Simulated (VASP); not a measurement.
# BaO: NMR shieldings, part 3 of 3

Aim: NMR shielding tensors and field gradients of BaO. The cell has space group P6_3/mmc, a computed entry that need not be the common form of this compound. The start is a computed cell from the Materials Project.

VASP 6.6.1, plane waves and PAW; the level of theory is named at each step.

So far. Step 2 (Ground state): The cell has a gap of 2.39 eV on this mesh and a pressure of -6.1 GPa, which holds the misfit of the given cell and coordinates with this functional, and any error of cutoff, mesh and data sets. Spin-orbit coupling is left out, which can shift or reorder these edges.

**3. Shielding tensors (continued)**

Level of this step: chemical shifts by linear response (GIPAW), LDA; plane waves and PAW (Ba_sv_GW, O) (VASP).

OUTCAR, selected parts (step 3):

```text
 Found     36 irreducible k-points:

   k-points           NKPTS =     36   k-points in BZ     NKDIM =     36   number of bands    NBANDS=     22

   dimension x,y,z NGX =    30 NGY =   30 NGZ =   54
   dimension x,y,z NGXF=    60 NGYF=   60 NGZF=  108

   ENCUT  =  560.0 eV  41.16 Ry    6.42 a.u.   7.37  7.37 12.84*2*pi/ulx,y,z

   NELECT =      32.0000    total number of electrons

  Total       -3.1373719     -3.1373719     -3.3513283      0.0000000      0.0000000      0.0000000
  in kB      -59.8183202    -59.8183202    -63.8976926      0.0000000      0.0000000      0.0000000
  external PRESSURE =     -61.1781110 kB  Pullay stress =       0.0000000 kB

  energy-cutoff  :      560.00
  volume of cell :       84.03
      direct lattice vectors                 reciprocal lattice vectors
     3.818633461  0.000000000  0.000000000     0.261873786  0.151192901  0.000000000
    -1.909316731  3.307033585  0.000000000     0.000000000  0.302385801  0.000000000
     0.000000000  0.000000000  6.654199190     0.000000000  0.000000000  0.150281044

 POSITION                                       TOTAL-FORCE (eV/Angst)
 -----------------------------------------------------------------------------------
      1.90932      1.10234      4.99065        -0.000000      0.000000     -0.000000
     -0.00000      2.20469      1.66355         0.000000     -0.000000      0.000000
      0.00000      0.00000      0.00000        -0.000000      0.000000      0.000000
      0.00000      0.00000      3.32710        -0.000000      0.000000      0.000000
 -----------------------------------------------------------------------------------
    total drift:                               -0.000000      0.000000     -0.000000

 Electric field gradients after diagonalization (V/A^2)
 (convention: |V_zz| > |V_xx| > |V_yy|)
----------------------------------------------------------------------
 ion       V_xx      V_yy      V_zz     asymmetry (V_yy - V_xx)/ V_zz
----------------------------------------------------------------------
   1      57.934    57.934  -115.868       0.000
   2      57.934    57.934  -115.868       0.000
   3       0.153     0.147    -0.300       0.022
   4       0.153     0.147    -0.300       0.022
----------------------------------------------------------------------

  ORBITAL MAGNETIC SUSCEPTIBILITY, excluding core contribution
 -------------------------------------------------------------
  Approximate magnetic susceptibility, pGv (10^-6 cm^3/mole)
     1        -33.212576          0.000000          0.000000
     2          0.000000        -33.155239          0.000000
     3          0.000000         -0.000000        -30.533514
 -------------------------------------------------------------
  Approximate magnetic susceptibility, vGv (10^-6 cm^3/mole)
     1        -26.906477          0.000000          0.000000
     2          0.000000        -26.829039          0.000000
     3          0.000000          0.000000        -24.865338

  CSA tensor (J. Mason, Solid State Nucl. Magn. Reson. 2, 285 (1993))
  for chemical shielding  (including the isotropic core contribution)

  BDIR labels direction of applied magnetic field (i.e. B0)
  For BDIR==1, B0 along x-axis, etc.
  Induced field listed along cartesian directions for each BDIR
 ------------------------------------------------------------------------------------------
                 EXCLUDING G=0 CONTRIBUTION              INCLUDING G=0 CONTRIBUTION
 ------------------------------------------------------------------------------------------
  ion  BDIR            X           Y           Z                X           Y           Z
          (   iso_shield        span        skew ) (   iso_shield        span        skew )
 ------------------------------------------------------------------------------------------
    1     1    4331.3467     -0.0000      0.0000        4340.4586     -0.0000      0.0000
          2      -0.0000   4331.3506      0.0000          -0.0000   4340.4529      0.0000
          3       0.0000      0.0000   3826.9234           0.0000      0.0000   3835.5918
          (    4163.2069    504.4272     -1.0000 ) (    4172.1678    504.8668     -1.0000 )

    2     1    4331.3467     -0.0000      0.0000        4340.4586     -0.0000      0.0000
          2      -0.0000   4331.3506      0.0000          -0.0000   4340.4529      0.0000
          3       0.0000      0.0000   3826.9234           0.0000      0.0000   3835.5918
          (    4163.2069    504.4272     -1.0000 ) (    4172.1678    504.8668     -1.0000 )

    3     1    -430.6283      0.0000      0.0000        -421.5164      0.0000      0.0000
          2       0.0000   -430.6286      0.0035           0.0000   -421.5263      0.0035
          3       0.0000     -0.0013   -457.5480           0.0000     -0.0013   -448.8797
          (    -439.6017     26.9198     -1.0000 ) (    -430.6408     27.3633     -0.9993 )

    4     1    -430.6283      0.0000      0.0000        -421.5164      0.0000      0.0000
          2       0.0000   -430.6286     -0.0035           0.0000   -421.5263     -0.0035
          3       0.0000      0.0013   -457.5480           0.0000      0.0013   -448.8797
          (    -439.6017     26.9198     -1.0000 ) (    -430.6408     27.3633     -0.9993 )
 ------------------------------------------------------------------------------------------

[... 3 parts as in an earlier step ...]

[... 3 further parts left out ...]
```

Spin-orbit coupling is left out, which changes shieldings on and beside heavy atoms by much.

Numbers from this step:

* free energy (TOTEN): -32.23 eV
* Fermi energy: 4.163 eV
* pressure: -6.118 GPa
* gap on the k-mesh: 2.427 eV
* least direct gap on the k-mesh: 2.479 eV

Valence and core; the G = 0 term is that of a spherical sample. NMR shielding, by row:

```csv
atom,isotropic shielding (ppm),span (ppm),skew,isotropic shielding without the G = 0 term (ppm)
Ba1,4172,504.9,-1,4163
Ba2,4172,504.9,-1,4163
O3,-430.6,27.36,-0.9993,-439.6
O4,-430.6,27.36,-0.9993,-439.6
```

Ordered as |Vzz| ≥ |Vxx| ≥ |Vyy|, the program's way. Electric field gradients, by row:

```csv
atom,Vxx (V/Å²),Vyy (V/Å²),Vzz (V/Å²),asymmetry
Ba1,57.93,57.93,-115.9,0
Ba2,57.93,57.93,-115.9,0
O3,0.153,0.147,-0.3,0.022
O4,0.153,0.147,-0.3,0.022
```

**4. Results**

| Property | Result |
| --- | --- |
| Ba, isotropic shielding | 4172.2 ppm |
| O, isotropic shielding | -430.6 ppm |

What this shows: At LDA the isotropic shieldings are Ba 4172.2 ppm; O -430.6 ppm. The widest tensor is that of Ba1, with a span (largest less smallest principal value) of 505 ppm. The largest field gradient is Vzz = -116 V/Å² at Ba1. Shifts were not obtained, since a shift is the shielding of a reference compound, computed alike, less these values. The G = 0 term is the part set by the sample's shape, taken here for a sphere. Spin-orbit effects on the shifts of and near heavy atoms are left out. No finer mesh was run, so convergence in it isn't shown. VASP's guide advises NLSPLINE for shieldings, which this input doesn't set; the effect wasn't tested. The cell has space group P6_3/mmc, a computed entry that need not be the common form of this compound. The given cell is kept, although it stands at -6.1 GPa at LDA and ENCUT = 560 eV, which holds the mismatch of the given cell with this functional, any error of the entry itself and any basis-set error.

Wall times of the underlying runs (VASP, LDA, BaO, 4 atoms), all on 4 MPI ranks of Intel Xeon 6975P-C (Granite Rapids), shared host:

| run | k-mesh | cutoff | wall time |
| --- | --- | --- | --- |
| SCF | 6×6×3 | 520 eV | 4.6 s |
| NMR shieldings and field gradients | 9×9×5 | 560 eV | 10 min |

[Lines on the potential files, build, host, timing and source positions are cut from VASP's logs without a mark.]

[Logs are printed without paths, hosts, clocks, repeated set-up lines and the standing remarks that a program may print on its own settings, such as how far it seeks lower states.]

[Hosts, paths, dates, database ids (printed as entryN), source tags and the programs' standing remarks are cut or masked in the printed files.]
